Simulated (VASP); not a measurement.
# AgCl (Pm-3m) in VASP: further runs, part 2 of 7

VASP 6.6.1. Earlier steps stand in the parts before.

## 9. Equation of state, PBE, 19.64 Å³/atom

Input file INCAR:

```
SYSTEM = AgCl
  PREC = Accurate
  ENCUT = 400
  EDIFF = 1E-6
  ISMEAR = 0
  SIGMA = 0.05
  LREAL = .FALSE.
  LASPH = .TRUE.
  NELM = 100
  ALGO = Normal
  ISIF = 2
  LWAVE = .FALSE.
  LCHARG = .FALSE.
  GGA = PE
  ADDGRID = .FALSE.
```

Input file KPOINTS:

```
Automatic mesh
0
G
  2 2 2
  0 0 0
```

Input file POSCAR:

```
AgCl
1.0
    3.3992840324      0.0000000000      0.0000000000
    0.0000000000      3.3992840324      0.0000000000
    0.0000000000      0.0000000000      3.3992840324
Ag Cl
1 1
Direct
    0.0000000000      0.0000000000      0.0000000000
    0.5000000000      0.5000000000      0.5000000000
```

Potentials or basis: VASP PAW PBE potentials, release 64 (Ag, Cl).

Launch:

```sh
> cat potpaw_PBE.64/Ag/POTCAR potpaw_PBE.64/Cl/POTCAR > POTCAR
> mpirun -np 1 vasp_std > vasp.out
```

Wall time 2.5 s (1 thread of AMD EPYC 9R45 (Zen 5), shared host); peak memory 0.1 GiB.

These settings aren't checked as converged: the numbers below hold their error.

What came out:

```
Free energy            : -4.1013 eV
Pressure               : 8.9 GPa
Band gap on the k mesh : 0.34 eV, indirect (least direct gap 1.82 eV)
```

Caveat: the k mesh is coarse (spacing up to 0.92 Å⁻¹), so the values aren't converged.

## 10. Equation of state, PBE, 20.85 Å³/atom

INCAR is that of step 9.

KPOINTS is that of step 9.

Input file POSCAR:

```
AgCl
1.0
    3.4679749440      0.0000000000      0.0000000000
    0.0000000000      3.4679749440      0.0000000000
    0.0000000000      0.0000000000      3.4679749440
Ag Cl
1 1
Direct
    0.0000000000      0.0000000000      0.0000000000
    0.5000000000      0.5000000000      0.5000000000
```

Launch:

```sh
> cat potpaw_PBE.64/Ag/POTCAR potpaw_PBE.64/Cl/POTCAR > POTCAR
> mpirun -np 1 vasp_std > vasp.out
```

It took 2.5 s on 1 thread of AMD EPYC 9R45 (Zen 5), shared host; peak memory 0.1 GiB.

The run converged, but some of its settings lie outside the range that counts as converged, so its numbers aren't taken as properties of the crystal.

Results:

```yaml
Free_energy: -4.2080 eV
Pressure: 4.9 GPa
Band_gap_on_the_k_mesh: 0.32 eV, indirect (least direct gap 1.60 eV)
```

Caveat: the k mesh is coarse (spacing up to 0.91 Å⁻¹), so the values aren't converged.

## 11. Equation of state, PBE, 19.64 Å³/atom

Edit INCAR of step 10 so:

```diff
@@ -2,3 +2,3 @@
   PREC = Accurate
-  ENCUT = 400
+  ENCUT = 460
   EDIFF = 1E-6
```

KPOINTS is that of step 10.

Input file POSCAR:

```
AgCl
1.0
    3.3992840324      0.0000000000      0.0000000000
    0.0000000000      3.3992840324      0.0000000000
    0.0000000000      0.0000000000      3.3992840324
Ag Cl
1 1
Direct
    0.0000000000      0.0000000000      0.0000000000
    0.5000000000      0.5000000000      0.5000000000
```

Launch:

```sh
> cat potpaw_PBE.64/Ag/POTCAR potpaw_PBE.64/Cl/POTCAR > POTCAR
> mpirun -np 1 vasp_std > vasp.out
```

Wall time 2.5 s (1 thread of AMD EPYC 9R45 (Zen 5), shared host); peak memory 0.1 GiB.

The run converged, but some of its settings lie outside the range that counts as converged, so its numbers aren't taken as properties of the crystal.

What came out:

| Quantity | Value |
| --- | --- |
| Free energy | -4.1025 eV |
| Pressure | 9.0 GPa |
| Band gap on the k mesh | 0.34 eV, indirect (least direct gap 1.82 eV) |

Caveat: the k mesh is coarse (spacing up to 0.92 Å⁻¹), so the values aren't converged.

## 12. Equation of state, PBE, 20.85 Å³/atom

INCAR is that of step 11.

KPOINTS is that of step 11.

Input file POSCAR:

```
AgCl
1.0
    3.4679749440      0.0000000000      0.0000000000
    0.0000000000      3.4679749440      0.0000000000
    0.0000000000      0.0000000000      3.4679749440
Ag Cl
1 1
Direct
    0.0000000000      0.0000000000      0.0000000000
    0.5000000000      0.5000000000      0.5000000000
```

Potentials or basis: VASP PAW PBE potentials, release 64 (Ag, Cl).

Launch:

```sh
> cat potpaw_PBE.64/Ag/POTCAR potpaw_PBE.64/Cl/POTCAR > POTCAR
> mpirun -np 1 vasp_std > vasp.out
```

It took 2.5 s on 1 thread of AMD EPYC 9R45 (Zen 5), shared host; peak memory 0.1 GiB.

These settings aren't checked as converged: the numbers below hold their error.

What came out:

| Property | Result |
| --- | --- |
| Free energy | -4.2094 eV |
| Pressure | 5.1 GPa |
| Band gap on the k mesh | 0.32 eV, indirect (least direct gap 1.61 eV) |

Caveat: the k mesh is coarse (spacing up to 0.91 Å⁻¹), so the values aren't converged.

## 13. Equation of state, PBE, 19.64 Å³/atom

Edit INCAR of step 12 so:

```diff
@@ -2,3 +2,3 @@
   PREC = Accurate
-  ENCUT = 460
+  ENCUT = 220
   EDIFF = 1E-6
```

Input file KPOINTS:

```
Automatic mesh
0
G
  3 3 3
  0 0 0
```

Input file POSCAR:

```
AgCl
1.0
    3.3992840324      0.0000000000      0.0000000000
    0.0000000000      3.3992840324      0.0000000000
    0.0000000000      0.0000000000      3.3992840324
Ag Cl
1 1
Direct
    0.0000000000      0.0000000000      0.0000000000
    0.5000000000      0.5000000000      0.5000000000
```

Launch:

```sh
> cat potpaw_PBE.64/Ag/POTCAR potpaw_PBE.64/Cl/POTCAR > POTCAR
> mpirun -np 1 vasp_std > vasp.out
```

Run time: 1.9 s. Hardware: 1 thread of AMD EPYC 9R45 (Zen 5), shared host; peak memory 0.07 GiB.

The run converged, but a check on its numbers failed (symmetry, net force, bounds or a known fault of this set-up), so they aren't taken as properties of the crystal.

Caveat: the k mesh is coarse (spacing up to 0.62 Å⁻¹), so the values aren't converged; the cutoff lies under the usual one of these potentials, so the numbers hold a large basis-set error; an odd mesh through Γ misses points on the zone boundary, where band edges often lie.

## 14. Equation of state, PBE, 20.85 Å³/atom

INCAR is that of step 13.

KPOINTS is that of step 13.

Input file POSCAR:

```
AgCl
1.0
    3.4679749440      0.0000000000      0.0000000000
    0.0000000000      3.4679749440      0.0000000000
    0.0000000000      0.0000000000      3.4679749440
Ag Cl
1 1
Direct
    0.0000000000      0.0000000000      0.0000000000
    0.5000000000      0.5000000000      0.5000000000
```

Launch:

```sh
> cat potpaw_PBE.64/Ag/POTCAR potpaw_PBE.64/Cl/POTCAR > POTCAR
> mpirun -np 1 vasp_std > vasp.out
```

It took 2.2 s on 1 thread of AMD EPYC 9R45 (Zen 5), shared host; peak memory 0.08 GiB.

The run converged, but a check on its numbers failed (symmetry, net force, bounds or a known fault of this set-up), so they aren't taken as properties of the crystal.

Caveat: the k mesh is coarse (spacing up to 0.60 Å⁻¹), so the values aren't converged; the cutoff lies under the usual one of these potentials, so the numbers hold a large basis-set error; an odd mesh through Γ misses points on the zone boundary, where band edges often lie.

## 15. Equation of state, PBE, 19.64 Å³/atom

Edit INCAR of step 14 so:

```diff
@@ -2,3 +2,3 @@
   PREC = Accurate
-  ENCUT = 220
+  ENCUT = 520
   EDIFF = 1E-6
```

Input file KPOINTS:

```
Automatic mesh
0
G
  2 2 2
  0 0 0
```

Input file POSCAR:

```
AgCl
1.0
    3.3992840324      0.0000000000      0.0000000000
    0.0000000000      3.3992840324      0.0000000000
    0.0000000000      0.0000000000      3.3992840324
Ag Cl
1 1
Direct
    0.0000000000      0.0000000000      0.0000000000
    0.5000000000      0.5000000000      0.5000000000
```

Potentials or basis: VASP PAW PBE potentials, release 64 (Ag, Cl).

Launch:

```sh
> cat potpaw_PBE.64/Ag/POTCAR potpaw_PBE.64/Cl/POTCAR > POTCAR
> mpirun -np 1 vasp_std > vasp.out
```

It took 3.4 s on 1 thread of AMD EPYC 9R45 (Zen 5), shared host; peak memory 0.12 GiB.

The run converged, but some of its settings lie outside the range that counts as converged, so its numbers aren't taken as properties of the crystal.

Results:

* Free energy: -4.1024 eV
* Pressure: 9.0 GPa
* Band gap on the k mesh: 0.34 eV, indirect (least direct gap 1.82 eV)

Caveat: the k mesh is coarse (spacing up to 0.92 Å⁻¹), so the values aren't converged.

## 16. Equation of state, PBE, 20.85 Å³/atom

INCAR is that of step 15.

KPOINTS is that of step 15.

Input file POSCAR:

```
AgCl
1.0
    3.4679749440      0.0000000000      0.0000000000
    0.0000000000      3.4679749440      0.0000000000
    0.0000000000      0.0000000000      3.4679749440
Ag Cl
1 1
Direct
    0.0000000000      0.0000000000      0.0000000000
    0.5000000000      0.5000000000      0.5000000000
```

Launch:

```sh
> cat potpaw_PBE.64/Ag/POTCAR potpaw_PBE.64/Cl/POTCAR > POTCAR
> mpirun -np 1 vasp_std > vasp.out
```

It took 3.3 s on 1 thread of AMD EPYC 9R45 (Zen 5), shared host; peak memory 0.11 GiB.

These settings aren't checked as converged: the numbers below hold their error.

What came out:

- Free energy: -4.2096 eV
- Pressure: 5.1 GPa
- Band gap on the k mesh: 0.32 eV, indirect (least direct gap 1.61 eV)

Caveat: the k mesh is coarse (spacing up to 0.91 Å⁻¹), so the values aren't converged.

## 17. Equation of state, PBE, 19.64 Å³/atom

Edit INCAR of step 16 so:

```diff
@@ -2,3 +2,3 @@
   PREC = Accurate
-  ENCUT = 520
+  ENCUT = 650
   EDIFF = 1E-6
```

KPOINTS is that of step 16.

Input file POSCAR:

```
AgCl
1.0
    3.3992840324      0.0000000000      0.0000000000
    0.0000000000      3.3992840324      0.0000000000
    0.0000000000      0.0000000000      3.3992840324
Ag Cl
1 1
Direct
    0.0000000000      0.0000000000      0.0000000000
    0.5000000000      0.5000000000      0.5000000000
```

Launch:

```sh
> cat potpaw_PBE.64/Ag/POTCAR potpaw_PBE.64/Cl/POTCAR > POTCAR
> mpirun -np 1 vasp_std > vasp.out
```

Wall time 3.4 s (1 thread of AMD EPYC 9R45 (Zen 5), shared host); peak memory 0.12 GiB.

These settings aren't checked as converged: the numbers below hold their error.

What came out:

| Item | Value |
| --- | --- |
| Free energy | -4.1025 eV |
| Pressure | 9.1 GPa |
| Band gap on the k mesh | 0.34 eV, indirect (least direct gap 1.82 eV) |

Caveat: the k mesh is coarse (spacing up to 0.92 Å⁻¹), so the values aren't converged.

## 18. Equation of state, PBE, 20.85 Å³/atom

INCAR is that of step 17.

KPOINTS is that of step 17.

Input file POSCAR:

```
AgCl
1.0
    3.4679749440      0.0000000000      0.0000000000
    0.0000000000      3.4679749440      0.0000000000
    0.0000000000      0.0000000000      3.4679749440
Ag Cl
1 1
Direct
    0.0000000000      0.0000000000      0.0000000000
    0.5000000000      0.5000000000      0.5000000000
```

Potentials or basis: VASP PAW PBE potentials, release 64 (Ag, Cl).

Launch:

```sh
> cat potpaw_PBE.64/Ag/POTCAR potpaw_PBE.64/Cl/POTCAR > POTCAR
> mpirun -np 1 vasp_std > vasp.out
```

Run time: 3.7 s. Hardware: 1 thread of AMD EPYC 9R45 (Zen 5), shared host; peak memory 0.12 GiB.

These settings aren't checked as converged: the numbers below hold their error.

What came out:

* Free energy: -4.2092 eV
* Pressure: 5.1 GPa
* Band gap on the k mesh: 0.32 eV, indirect (least direct gap 1.61 eV)

Caveat: the k mesh is coarse (spacing up to 0.91 Å⁻¹), so the values aren't converged.

## 19. Equation of state, PBE, 19.64 Å³/atom

Edit INCAR of step 18 so:

```diff
@@ -2,3 +2,3 @@
   PREC = Accurate
-  ENCUT = 650
+  ENCUT = 340
   EDIFF = 1E-6
```

Input file KPOINTS:

```
Automatic mesh
0
G
  3 3 3
  0 0 0
```

Input file POSCAR:

```
AgCl
1.0
    3.3992840324      0.0000000000      0.0000000000
    0.0000000000      3.3992840324      0.0000000000
    0.0000000000      0.0000000000      3.3992840324
Ag Cl
1 1
Direct
    0.0000000000      0.0000000000      0.0000000000
    0.5000000000      0.5000000000      0.5000000000
```

Launch:

```sh
> cat potpaw_PBE.64/Ag/POTCAR potpaw_PBE.64/Cl/POTCAR > POTCAR
> mpirun -np 1 vasp_std > vasp.out
```

It took 2.5 s on 1 thread of AMD EPYC 9R45 (Zen 5), shared host; peak memory 0.08 GiB.

The run converged, but some of its settings lie outside the range that counts as converged, so its numbers aren't taken as properties of the crystal.

What came out:

```
Free energy            : -5.0298 eV
Pressure               : 1.4 GPa
Band gap on the k mesh : 0.84 eV, indirect (least direct gap 2.14 eV)
```

Caveat: the k mesh is coarse (spacing up to 0.62 Å⁻¹), so the values aren't converged; an odd mesh through Γ misses points on the zone boundary, where band edges often lie.

## 20. Equation of state, PBE, 20.85 Å³/atom

INCAR is that of step 19.

KPOINTS is that of step 19.

Input file POSCAR:

```
AgCl
1.0
    3.4679749440      0.0000000000      0.0000000000
    0.0000000000      3.4679749440      0.0000000000
    0.0000000000      0.0000000000      3.4679749440
Ag Cl
1 1
Direct
    0.0000000000      0.0000000000      0.0000000000
    0.5000000000      0.5000000000      0.5000000000
```

Launch:

```sh
> cat potpaw_PBE.64/Ag/POTCAR potpaw_PBE.64/Cl/POTCAR > POTCAR
> mpirun -np 1 vasp_std > vasp.out
```

Wall time 2.8 s (1 thread of AMD EPYC 9R45 (Zen 5), shared host); peak memory 0.09 GiB.

The run converged, but some of its settings lie outside the range that counts as converged, so its numbers aren't taken as properties of the crystal.

Results:

| Quantity | Value |
| --- | --- |
| Free energy | -5.0337 eV |
| Pressure | -1.4 GPa |
| Band gap on the k mesh | 0.79 eV, indirect (least direct gap 1.93 eV) |

Caveat: the k mesh is coarse (spacing up to 0.60 Å⁻¹), so the values aren't converged; an odd mesh through Γ misses points on the zone boundary, where band edges often lie.

## 21. Equation of state, PBE, 19.64 Å³/atom

Edit INCAR of step 20 so:

```diff
@@ -2,3 +2,3 @@
   PREC = Accurate
-  ENCUT = 340
+  ENCUT = 220
   EDIFF = 1E-6
```

Input file KPOINTS:

```
Automatic mesh
0
G
  4 4 4
  0 0 0
```

Input file POSCAR:

```
AgCl
1.0
    3.3992840324      0.0000000000      0.0000000000
    0.0000000000      3.3992840324      0.0000000000
    0.0000000000      0.0000000000      3.3992840324
Ag Cl
1 1
Direct
    0.0000000000      0.0000000000      0.0000000000
    0.5000000000      0.5000000000      0.5000000000
```

Potentials or basis: VASP PAW PBE potentials, release 64 (Ag, Cl).

Launch:

```sh
> cat potpaw_PBE.64/Ag/POTCAR potpaw_PBE.64/Cl/POTCAR > POTCAR
> mpirun -np 1 vasp_std > vasp.out
```

Run time: 2.5 s. Hardware: 1 thread of AMD EPYC 9R45 (Zen 5), shared host; peak memory 0.07 GiB.

The run converged, but a check on its numbers failed (symmetry, net force, bounds or a known fault of this set-up), so they aren't taken as properties of the crystal.

Caveat: the k mesh is coarse (spacing up to 0.46 Å⁻¹), so the values aren't converged; the cutoff lies under the usual one of these potentials, so the numbers hold a large basis-set error.

## 22. Equation of state, PBE, 20.85 Å³/atom

INCAR is that of step 21.

KPOINTS is that of step 21.

Input file POSCAR:

```
AgCl
1.0
    3.4679749440      0.0000000000      0.0000000000
    0.0000000000      3.4679749440      0.0000000000
    0.0000000000      0.0000000000      3.4679749440
Ag Cl
1 1
Direct
    0.0000000000      0.0000000000      0.0000000000
    0.5000000000      0.5000000000      0.5000000000
```

Launch:

```sh
> cat potpaw_PBE.64/Ag/POTCAR potpaw_PBE.64/Cl/POTCAR > POTCAR
> mpirun -np 1 vasp_std > vasp.out
```

Run time: 2.7 s. Hardware: 1 thread of AMD EPYC 9R45 (Zen 5), shared host; peak memory 0.08 GiB.

The run converged, but a check on its numbers failed (symmetry, net force, bounds or a known fault of this set-up), so they aren't taken as properties of the crystal.

Caveat: the k mesh is coarse (spacing up to 0.45 Å⁻¹), so the values aren't converged; the cutoff lies under the usual one of these potentials, so the numbers hold a large basis-set error.

## 23. Equation of state, PBE, 19.64 Å³/atom

Edit INCAR of step 22 so:

```diff
@@ -2,3 +2,3 @@
   PREC = Accurate
-  ENCUT = 220
+  ENCUT = 400
   EDIFF = 1E-6
```

Input file KPOINTS:

```
Automatic mesh
0
G
  3 3 3
  0 0 0
```

Input file POSCAR:

```
AgCl
1.0
    3.3992840324      0.0000000000      0.0000000000
    0.0000000000      3.3992840324      0.0000000000
    0.0000000000      0.0000000000      3.3992840324
Ag Cl
1 1
Direct
    0.0000000000      0.0000000000      0.0000000000
    0.5000000000      0.5000000000      0.5000000000
```

Launch:

```sh
> cat potpaw_PBE.64/Ag/POTCAR potpaw_PBE.64/Cl/POTCAR > POTCAR
> mpirun -np 1 vasp_std > vasp.out
```

Wall time 2.7 s (1 thread of AMD EPYC 9R45 (Zen 5), shared host); peak memory 0.09 GiB.

The run converged, but some of its settings lie outside the range that counts as converged, so its numbers aren't taken as properties of the crystal.

What came out:

| Quantity | Value |
| --- | --- |
| Free energy | -5.0287 eV |
| Pressure | 1.6 GPa |
| Band gap on the k mesh | 0.85 eV, indirect (least direct gap 2.14 eV) |

Caveat: the k mesh is coarse (spacing up to 0.62 Å⁻¹), so the values aren't converged; an odd mesh through Γ misses points on the zone boundary, where band edges often lie.

## 24. Equation of state, PBE, 20.85 Å³/atom

INCAR is that of step 23.

KPOINTS is that of step 23.

Input file POSCAR:

```
AgCl
1.0
    3.4679749440      0.0000000000      0.0000000000
    0.0000000000      3.4679749440      0.0000000000
    0.0000000000      0.0000000000      3.4679749440
Ag Cl
1 1
Direct
    0.0000000000      0.0000000000      0.0000000000
    0.5000000000      0.5000000000      0.5000000000
```

Potentials or basis: VASP PAW PBE potentials, release 64 (Ag, Cl).

Launch:

```sh
> cat potpaw_PBE.64/Ag/POTCAR potpaw_PBE.64/Cl/POTCAR > POTCAR
> mpirun -np 1 vasp_std > vasp.out
```

It took 2.8 s on 1 thread of AMD EPYC 9R45 (Zen 5), shared host; peak memory 0.09 GiB.

The run converged, but some of its settings lie outside the range that counts as converged, so its numbers aren't taken as properties of the crystal.

Results:

```
Free energy            : -5.0337 eV
Pressure               : -1.2 GPa
Band gap on the k mesh : 0.80 eV, indirect (least direct gap 1.93 eV)
```

Caveat: the k mesh is coarse (spacing up to 0.60 Å⁻¹), so the values aren't converged; an odd mesh through Γ misses points on the zone boundary, where band edges often lie.

## 25. Equation of state, PBE, 19.64 Å³/atom

Edit INCAR of step 24 so:

```diff
@@ -2,3 +2,3 @@
   PREC = Accurate
-  ENCUT = 400
+  ENCUT = 460
   EDIFF = 1E-6
```

KPOINTS is that of step 24.

Input file POSCAR:

```
AgCl
1.0
    3.3992840324      0.0000000000      0.0000000000
    0.0000000000      3.3992840324      0.0000000000
    0.0000000000      0.0000000000      3.3992840324
Ag Cl
1 1
Direct
    0.0000000000      0.0000000000      0.0000000000
    0.5000000000      0.5000000000      0.5000000000
```

Launch:

```sh
> cat potpaw_PBE.64/Ag/POTCAR potpaw_PBE.64/Cl/POTCAR > POTCAR
> mpirun -np 1 vasp_std > vasp.out
```

It took 2.6 s on 1 thread of AMD EPYC 9R45 (Zen 5), shared host; peak memory 0.1 GiB.

The run converged, but some of its settings lie outside the range that counts as converged, so its numbers aren't taken as properties of the crystal.

Results:

* Free energy: -5.0291 eV
* Pressure: 1.8 GPa
* Band gap on the k mesh: 0.85 eV, indirect (least direct gap 2.14 eV)

Caveat: the k mesh is coarse (spacing up to 0.62 Å⁻¹), so the values aren't converged; an odd mesh through Γ misses points on the zone boundary, where band edges often lie.

## 26. Equation of state, PBE, 20.85 Å³/atom

INCAR is that of step 25.

KPOINTS is that of step 25.

Input file POSCAR:

```
AgCl
1.0
    3.4679749440      0.0000000000      0.0000000000
    0.0000000000      3.4679749440      0.0000000000
    0.0000000000      0.0000000000      3.4679749440
Ag Cl
1 1
Direct
    0.0000000000      0.0000000000      0.0000000000
    0.5000000000      0.5000000000      0.5000000000
```

Launch:

```sh
> cat potpaw_PBE.64/Ag/POTCAR potpaw_PBE.64/Cl/POTCAR > POTCAR
> mpirun -np 1 vasp_std > vasp.out
```

It took 2.7 s on 1 thread of AMD EPYC 9R45 (Zen 5), shared host; peak memory 0.1 GiB.

These settings aren't checked as converged: the numbers below hold their error.

Results:

```
Free energy            : -5.0347 eV
Pressure               : -1.0 GPa
Band gap on the k mesh : 0.80 eV, indirect (least direct gap 1.93 eV)
```

Caveat: the k mesh is coarse (spacing up to 0.60 Å⁻¹), so the values aren't converged; an odd mesh through Γ misses points on the zone boundary, where band edges often lie.

## 27. Equation of state, PBE, 19.64 Å³/atom

Edit INCAR of step 26 so:

```diff
@@ -2,3 +2,3 @@
   PREC = Accurate
-  ENCUT = 460
+  ENCUT = 520
   EDIFF = 1E-6
```

KPOINTS is that of step 26.

Input file POSCAR:

```
AgCl
1.0
    3.3992840324      0.0000000000      0.0000000000
    0.0000000000      3.3992840324      0.0000000000
    0.0000000000      0.0000000000      3.3992840324
Ag Cl
1 1
Direct
    0.0000000000      0.0000000000      0.0000000000
    0.5000000000      0.5000000000      0.5000000000
```

Potentials or basis: VASP PAW PBE potentials, release 64 (Ag, Cl).

Launch:

```sh
> cat potpaw_PBE.64/Ag/POTCAR potpaw_PBE.64/Cl/POTCAR > POTCAR
> mpirun -np 1 vasp_std > vasp.out
```

It took 3.4 s on 1 thread of AMD EPYC 9R45 (Zen 5), shared host; peak memory 0.11 GiB.

These settings aren't checked as converged: the numbers below hold their error.

What came out:

```yaml
Free_energy: -5.0291 eV
Pressure: 1.8 GPa
Band_gap_on_the_k_mesh: 0.85 eV, indirect (least direct gap 2.14 eV)
```

Caveat: the k mesh is coarse (spacing up to 0.62 Å⁻¹), so the values aren't converged; an odd mesh through Γ misses points on the zone boundary, where band edges often lie.

(Continued in part 3 of 7.)
